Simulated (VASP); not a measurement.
# Gap, carriers and strain in BaS (Fm-3m), part 2 of 9

Aim: the gap of BaS, the masses at its band edges and their response to strain. The start is a cell from a database of measured crystal structures.

VASP 6.6.1, plane waves and PAW; the level of theory is named at each step.

So far, least gap on mesh and path (eV): step 3 (bands on a dense mesh) 2.11.

**4. Effective masses**

Level of this step: PBE; plane waves and PAW (Ba_sv, S) (VASP).

Masses follow from the curvature at each edge; two step lengths test the parabola and the numerical noise.

INCAR

```
SYSTEM = BaS
PREC = Accurate
ENCUT = 400
EDIFF = 1E-08
NELM = 100
ISMEAR = 0
SIGMA = 0.02
LREAL = .FALSE.
ALGO = Normal
GGA = PE
NBANDS = 14
LORBIT = 11
LWAVE = .FALSE.
LCHARG = .FALSE.
KPAR = 4
```

POSCAR

```
BaS
1.0
    0.0000000000      3.1937500000      3.1937500000
    3.1937500000      0.0000000000      3.1937500000
    3.1937500000      3.1937500000      0.0000000000
Ba S
1 1
Direct
    0.0000000000      0.0000000000      0.0000000000
    0.5000000000      0.5000000000      0.5000000000
```

KPOINTS

```
Automatic mesh
0
Gamma
8 8 8
0 0 0
```

KPOINTS_OPT

```
points round the band edges
26
Reciprocal
  0.0000000000   0.0000000000   0.0000000000 1
  0.5000000000   0.5000000000   0.0000000000 1
 -0.0000000000  -0.0040664088  -0.0040664088 1
  0.0000000000   0.0040664088   0.0040664088 1
 -0.0040664088   0.0000000000  -0.0040664088 1
  0.0040664088   0.0000000000   0.0040664088 1
 -0.0040664088  -0.0040664088   0.0000000000 1
  0.0040664088   0.0040664088   0.0000000000 1
 -0.0000000000  -0.0152490330  -0.0152490330 1
  0.0000000000   0.0152490330   0.0152490330 1
 -0.0152490330   0.0000000000  -0.0152490330 1
  0.0152490330   0.0000000000   0.0152490330 1
 -0.0152490330  -0.0152490330   0.0000000000 1
  0.0152490330   0.0152490330   0.0000000000 1
  0.5000000000   0.4959335912  -0.0040664088 1
  0.5000000000   0.5040664088   0.0040664088 1
  0.4959335912   0.5000000000  -0.0040664088 1
  0.5040664088   0.5000000000   0.0040664088 1
  0.4959335912   0.4959335912   0.0000000000 1
  0.5040664088   0.5040664088   0.0000000000 1
  0.5000000000   0.4847509670  -0.0152490330 1
  0.5000000000   0.5152490330   0.0152490330 1
  0.4847509670   0.5000000000  -0.0152490330 1
  0.5152490330   0.5000000000   0.0152490330 1
  0.4847509670   0.4847509670   0.0000000000 1
  0.5152490330   0.5152490330   0.0000000000 1
```

The projector-augmented-wave data sets are Ba_sv and S (PBE family, release 64).

Command:

```sh
> mpirun -np 4 vasp_std
```

Log:

```text
[... set-up lines as in an earlier step ...]
 entering main loop
       N       E                     dE             d eps       ncg     rms          rms(c)
[... 12 cycles as in an earlier step ...]
DAV:  13    -0.101839297457E+02    0.15241E-06   -0.46535E-07   998   0.413E-03    0.190E-03
DAV:  14    -0.101839297999E+02   -0.54212E-07   -0.47228E-08   992   0.147E-03    0.474E-04
DAV:  15    -0.101839297928E+02    0.71689E-08   -0.12101E-09   580   0.236E-04
   1 F= -.10183930E+02 E0= -.10183930E+02  d E =-.640739E-20
 Start KPOINTS_OPT (optional k-point list driver)
k-point batch [1-26\26]
       N       E                     dE             ncg
DAV:   1    -0.785576420270E+03   -0.74126E+04      728
DAV:   2    -0.284219721310E+04   -0.20566E+04      976
DAV:   3    -0.295503285038E+04   -0.11284E+03      874
DAV:   4    -0.295733701453E+04   -0.23042E+01      932
DAV:   5    -0.295739059560E+04   -0.53581E-01      850
DAV:   6    -0.295739204757E+04   -0.14520E-02      912
DAV:   7    -0.295739209974E+04   -0.52175E-04      884
DAV:   8    -0.295739210175E+04   -0.20069E-05      772
DAV:   9    -0.295739210183E+04   -0.80867E-07      672
DAV:  10    -0.295739210184E+04   -0.27021E-08      556
```

Wall time 5 s (4 MPI ranks of Intel Xeon 6975P-C (Granite Rapids), shared host); peak memory 0.7 GiB; 18 s of CPU time.

OUTCAR, selected parts (step 4):

```text
The static configuration has the point symmetry O_h .

 Found     29 irreducible k-points:

   NELECT =      16.0000    total number of electrons

 E-fermi :   1.5754

 k-point     1 :       0.0000    0.0000    0.0000
  band No.  band energies     occupation
    ...
      4      -9.6750      2.00000
      5      -8.9072      2.00000
      6       1.4539      2.00000
      7       1.4539      2.00000
      8       1.4539      2.00000
      9       5.0516      0.00000
     10       5.3222      0.00000
     11       5.3222      0.00000
     12       5.3222      0.00000
     13       6.2489      0.00000
    ...

 k-point     2 :       0.1250    0.0000    0.0000
  band No.  band energies     occupation
    ...
      4      -9.6807      2.00000
      5      -8.5902      2.00000
      6       1.0451      2.00000
      7       1.2437      2.00000
      8       1.2437      2.00000
      9       5.3187      0.00000
     10       5.5556      0.00000
     11       5.5556      0.00000
     12       5.6588      0.00000
     13       6.7034      0.00000
    ...

  Total        0.5818626      0.5818626      0.5818626     -0.0000000      0.0000000     -0.0000000
  in kB       14.3086376     14.3086376     14.3086376     -0.0000000      0.0000000     -0.0000000
  external PRESSURE =      14.3086376 kB  Pullay stress =       0.0000000 kB

 POSITION                                       TOTAL-FORCE (eV/Angst)
 -----------------------------------------------------------------------------------
      0.00000      0.00000      0.00000         0.000000      0.000000      0.000000
      3.19375      3.19375      3.19375        -0.000000     -0.000000     -0.000000
 -----------------------------------------------------------------------------------
    total drift:                               -0.000000      0.000000      0.000000

  FREE ENERGIE OF THE ION-ELECTRON SYSTEM (eV)
  ---------------------------------------------------
  free  energy   TOTEN  =       -10.1839297928 eV

  energy  without entropy=      -10.1839297928  energy(sigma->0) =      -10.18392979

[... 9 parts as in an earlier step ...]

[... 5 further parts left out ...]
```

This step gave:

```
SCF cycles           : 15
bands                : 14
irreducible k-points : 29
Fermi energy         : 1.575 eV
```

Central differences; holes have negative curvature. Effective masses along the Cartesian axes:

```
edge  band from the gap  direction  step (Å⁻¹)  mass (electron masses)
 VBM                 -1          x       0.008                  -2.307
 VBM                 -2          x       0.008                  -2.308
 VBM                 -3          x       0.008                 -0.2122
 VBM                 -1          y       0.008                  -2.307
 VBM                 -2          y       0.008                  -2.308
 VBM                 -3          y       0.008                 -0.2122
 VBM                 -1          z       0.008                  -2.307
 VBM                 -2          z       0.008                  -2.308
 VBM                 -3          z       0.008                 -0.2122
 VBM                 -1          x        0.03                  -2.317
 VBM                 -2          x        0.03                  -2.318
 VBM                 -3          x        0.03                 -0.2138
 VBM                 -1          y        0.03                  -2.317
 VBM                 -2          y        0.03                  -2.318
 VBM                 -3          y        0.03                 -0.2138
 VBM                 -1          z        0.03                  -2.317
 VBM                 -2          z        0.03                  -2.318
 VBM                 -3          z        0.03                 -0.2138
 CBM                  1          x       0.008                  0.3152
 CBM                  1          y       0.008                  0.3152
 CBM                  1          z       0.008                   1.258
 CBM                  1          x        0.03                  0.3158
 CBM                  1          y        0.03                  0.3158
 CBM                  1          z        0.03                   1.259
```

The run ends at a pressure of 1.43 GPa.

**5. Bands with spin-orbit coupling**

This step: PBE, spin-orbit coupling; plane waves and PAW (Ba_sv, S) (VASP 6.6.1).

Spin-orbit coupling can split and shift the band edges, more so for heavy elements, so the bands are solved again with spinors.

INCAR

```
SYSTEM = BaS
PREC = Accurate
ENCUT = 400
EDIFF = 1E-06
NELM = 100
ISMEAR = 0
SIGMA = 0.02
LREAL = .FALSE.
ALGO = Normal
GGA = PE
LNONCOLLINEAR = .TRUE.
MAGMOM = 0 0 0 0 0 0
NBANDS = 28
GGA_COMPAT = .FALSE.
LASPH = .TRUE.
LSORBIT = .TRUE.
LORBIT = 11
LWAVE = .FALSE.
LCHARG = .FALSE.
KPAR = 4
ISIF = 2
```

POSCAR is that of step 4.

KPOINTS is that of step 4.

KPOINTS_OPT

```
Line mode
16
Line-mode
Reciprocal
  0.00000000   0.00000000   0.00000000 GAMMA
  0.50000000   0.00000000   0.50000000 X

  0.50000000   0.00000000   0.50000000 X
  0.50000000   0.25000000   0.75000000 W

  0.50000000   0.25000000   0.75000000 W
  0.37500000   0.37500000   0.75000000 K

  0.37500000   0.37500000   0.75000000 K
  0.00000000   0.00000000   0.00000000 GAMMA

  0.00000000   0.00000000   0.00000000 GAMMA
  0.50000000   0.50000000   0.50000000 L

  0.50000000   0.50000000   0.50000000 L
  0.62500000   0.25000000   0.62500000 U

  0.62500000   0.25000000   0.62500000 U
  0.50000000   0.25000000   0.75000000 W

  0.50000000   0.25000000   0.75000000 W
  0.50000000   0.50000000   0.50000000 L

  0.50000000   0.50000000   0.50000000 L
  0.37500000   0.37500000   0.75000000 K

  0.62500000   0.25000000   0.62500000 U
  0.50000000   0.00000000   0.50000000 X
```

Command:

```sh
> mpirun -np 4 vasp_ncl
```

Log:

```text
[... set-up lines as in an earlier step ...]
 entering main loop
       N       E                     dE             d eps       ncg     rms          rms(c)
DAV:   1     0.825103094232E+02    0.82510E+02   -0.57857E+03  1624   0.804E+02
DAV:   2    -0.516558403743E+01   -0.87676E+02   -0.81402E+02  2176   0.178E+02
DAV:   3    -0.107172354672E+02   -0.55517E+01   -0.55060E+01  2264   0.450E+01
DAV:   4    -0.108601086751E+02   -0.14287E+00   -0.14271E+00  2340   0.659E+00
DAV:   5    -0.108614570789E+02   -0.13484E-02   -0.13482E-02  2120   0.597E-01    0.480E+00
DAV:   6    -0.103588202292E+02    0.50264E+00   -0.77508E-01  2060   0.573E+00    0.355E+00
DAV:   7    -0.103646539739E+02   -0.58337E-02   -0.26636E-01  2048   0.287E+00    0.181E+00
DAV:   8    -0.103780316598E+02   -0.13378E-01   -0.32422E-02  1784   0.121E+00    0.451E-01
DAV:   9    -0.103784923654E+02   -0.46071E-03   -0.59749E-03  2008   0.598E-01    0.226E-01
DAV:  10    -0.103789259531E+02   -0.43359E-03   -0.14045E-03  2008   0.198E-01    0.977E-02
DAV:  11    -0.103792435251E+02   -0.31757E-03   -0.25807E-04  1756   0.103E-01    0.322E-02
DAV:  12    -0.103793012332E+02   -0.57708E-04   -0.72323E-05  1868   0.553E-02    0.132E-02
DAV:  13    -0.103793036420E+02   -0.24088E-05   -0.30598E-06  2048   0.123E-02    0.471E-03
DAV:  14    -0.103793039163E+02   -0.27431E-06   -0.92323E-07  1528   0.617E-03
   1 F= -.10379304E+02 E0= -.10379304E+02  d E =-.231032E-40  mag=     0.0000     0.0000     0.0000
 Start KPOINTS_OPT (optional k-point list driver)
k-point batch [1-29\160]
       N       E                     dE             ncg
DAV:   1    -0.894587285712E+03   -0.96503E+04     1624
DAV:   2    -0.331928933323E+04   -0.24247E+04     2212
DAV:   3    -0.346954073022E+04   -0.15025E+03     2132
DAV:   4    -0.347334664197E+04   -0.38059E+01     2444
DAV:   5    -0.347338956349E+04   -0.42922E-01     2044
DAV:   6    -0.347339070691E+04   -0.11434E-02     2204
DAV:   7    -0.347339073844E+04   -0.31530E-04     1904
DAV:   8    -0.347339073968E+04   -0.12419E-05     1512
DAV:   9    -0.347339073974E+04   -0.59951E-07     1280
[...]
k-point batch [146-160\160]
       N       E                     dE             ncg
DAV:   1     0.521145530647E+04   -0.70454E+04      840
DAV:   2     0.398272306991E+04   -0.12287E+04     1176
DAV:   3     0.391188548324E+04   -0.70838E+02     1096
DAV:   4     0.391027969847E+04   -0.16058E+01     1240
DAV:   5     0.391024787159E+04   -0.31827E-01     1052
DAV:   6     0.391024680704E+04   -0.10645E-02     1176
DAV:   7     0.391024676923E+04   -0.37813E-04     1004
DAV:   8     0.391024676769E+04   -0.15424E-05      976
DAV:   9     0.391024676763E+04   -0.60423E-07      716
```

Wall time 46 s (4 MPI ranks); peak memory 1.2 GiB; 3 min of CPU time.

From OUTCAR (step 5):

```text
   k-points           NKPTS =     29   k-points in BZ     NKDIM =     29   number of bands    NBANDS=     28

   NELECT =      16.0000    total number of electrons

 E-fermi :   1.6847

 k-point     1 :       0.0000    0.0000    0.0000
  band No.  band energies     occupation
    ...
     12       1.3587      1.00000
     13       1.5019      1.00000
     14       1.5019      1.00000
     15       1.5019      1.00000
     16       1.5019      1.00000
     17       5.0500      0.00000
     18       5.0500      0.00000
     19       5.2948      0.00000
     20       5.2948      0.00000
     21       5.2948      0.00000
    ...

  Total        0.5754999      0.5754999      0.5754999      0.0000000     -0.0000000     -0.0000000
  in kB       14.1521711     14.1521711     14.1521711      0.0000000     -0.0000000     -0.0000000
  external PRESSURE =      14.1521711 kB  Pullay stress =       0.0000000 kB

 POSITION                                       TOTAL-FORCE (eV/Angst)
 -----------------------------------------------------------------------------------
      0.00000      0.00000      0.00000        -0.000000     -0.000000     -0.000000
      3.19375      3.19375      3.19375         0.000000      0.000000      0.000000
 -----------------------------------------------------------------------------------
    total drift:                                0.000000      0.000000      0.000000

  FREE ENERGIE OF THE ION-ELECTRON SYSTEM (eV)
  ---------------------------------------------------
  free  energy   TOTEN  =       -10.3793039163 eV

  energy  without entropy=      -10.3793039163  energy(sigma->0) =      -10.37930392

 Spin-Orbit-Coupling matrix elements
 Ion:    1  E_soc:     -0.3889619
 Ion:    2  E_soc:     -0.0023875

 magnetization (x)
# of ion       s       p       d       tot
------------------------------------------
    1        0.000   0.000  -0.000   0.000
    2        0.000  -0.000   0.000  -0.000
--------------------------------------------------
tot          0.000  -0.000  -0.000   0.000

 magnetization (y)
# of ion       s       p       d       tot
------------------------------------------
    1        0.000   0.000   0.000   0.000
    2        0.000   0.000   0.000   0.000
--------------------------------------------------
tot          0.000   0.000   0.000   0.000

 magnetization (z)
# of ion       s       p       d       tot
------------------------------------------
    1        0.000  -0.000   0.000   0.000
    2        0.000   0.000   0.000   0.000
--------------------------------------------------
tot          0.000   0.000   0.000   0.000

[... 7 parts as in an earlier step ...]

[... 9 further parts left out ...]
```

LASPH is on here and off in the session's scalar semilocal runs, so a comparison with those holds both changes.

Numbers from this step:

```yaml
scf_cycles: 14
bands: 28
free_energy_toten: -10.38 eV
fermi_energy: 1.685 eV
pressure: 1.415 GPa
least_gap_on_mesh_and_path: 2.056 eV
least_direct_gap_on_mesh_and_path: 2.154 eV
```

The spin moment in the PAW sphere vanishes on all atoms.

On-site spin-orbit energy by atom:

```
atom  on-site spin-orbit energy (eV)
 Ba1                          -0.389
  S2                          -0.002
```

The electronic bands at the labelled points (eV, zero at the valence-band top; v1 is the highest filled band, c1 the lowest empty one):

```
          point     v4     v3     v2     v1    c1    c2    c3    c4
              Γ   0.00   0.00   0.00   0.00  3.55  3.55  3.79  3.79
0.53 of the way  -0.29  -0.29  -0.15  -0.15  2.66  2.66  4.76  4.76
              X  -0.24  -0.24  -0.10  -0.10  2.06  2.06  5.88  5.88
0.47 of the way  -0.57  -0.57  -0.31  -0.31  2.63  2.63  6.03  6.03
              W  -0.61  -0.61  -0.46  -0.46  4.22  4.22  4.25  4.25
0.47 of the way  -0.63  -0.63  -0.50  -0.50  3.55  3.55  5.12  5.12
              K  -0.66  -0.66  -0.57  -0.57  3.24  3.24  5.91  5.91
0.47 of the way  -0.98  -0.98  -0.41  -0.41  4.09  4.09  4.77  4.77
              Γ   0.00   0.00   0.00   0.00  3.55  3.55  3.79  3.79
0.47 of the way  -0.65  -0.65  -0.59  -0.59  4.00  4.00  4.58  4.58
              L  -1.15  -1.15  -1.12  -1.12  5.49  5.49  5.63  5.63
0.47 of the way  -1.00  -1.00  -0.91  -0.91  4.61  4.61  5.35  5.35
              U  -0.66  -0.66  -0.57  -0.57  3.24  3.24  5.91  5.91
0.47 of the way  -0.63  -0.63  -0.52  -0.52  3.48  3.48  5.25  5.25
              W  -0.61  -0.61  -0.46  -0.46  4.22  4.22  4.25  4.25
0.47 of the way  -0.89  -0.89  -0.79  -0.79  4.58  4.58  4.75  4.75
              L  -1.15  -1.15  -1.12  -1.12  5.49  5.49  5.63  5.63
0.47 of the way  -1.00  -1.00  -0.91  -0.91  4.61  4.61  5.35  5.35
              K  -0.66  -0.66  -0.57  -0.57  3.24  3.24  5.91  5.91
      jump to U  -0.66  -0.66  -0.57  -0.57  3.24  3.24  5.91  5.91
0.53 of the way  -0.42  -0.42  -0.28  -0.28  2.35  2.35  6.20  6.20
              X  -0.24  -0.24  -0.10  -0.10  2.06  2.06  5.88  5.88
```

Of the projections kept (Ba, S), the largest for each band there; the rest of the weight can lie on other orbitals:

```
point      v4      v3      v2      v1       c1       c2       c3       c4
    Γ  S 0.96  S 0.96  S 0.96  S 0.96  Ba 0.50  Ba 0.50  Ba 1.00  Ba 1.00
    X  S 0.90  S 0.90  S 0.90  S 0.90  Ba 1.00  Ba 1.00  Ba 1.00  Ba 1.00
    W  S 0.81  S 0.81  S 0.79  S 0.79  Ba 0.81  Ba 0.81  Ba 0.79  Ba 0.79
    K  S 0.84  S 0.84  S 0.79  S 0.79  Ba 0.86  Ba 0.86  Ba 0.77  Ba 0.77
    Γ  S 0.96  S 0.96  S 0.96  S 0.96  Ba 0.50  Ba 0.50  Ba 1.00  Ba 1.00
    L  S 0.81  S 0.81  S 0.80  S 0.80  Ba 0.67  Ba 0.67  Ba 0.77  Ba 0.77
```

(Continued in part 3 of 9.)

[Lines on the potential files, build, host, timing and source positions are cut from VASP's logs without a mark.]

[Logs are printed without paths, hosts, clocks, repeated set-up lines and the standing remarks that a program may print on its own settings, such as how far it seeks lower states.]

[Hosts, paths, dates, database ids (printed as entryN), source tags and the programs' standing remarks are cut or masked in the printed files.]

[In band tables of VASP the shares of atoms and orbitals are scaled to a sum of 1 inside the atoms' spheres.]

[Gaps and slopes under strain along one axis are those of the sampled path and mesh points; where strain splits equal valleys, another of them can be the edge.]
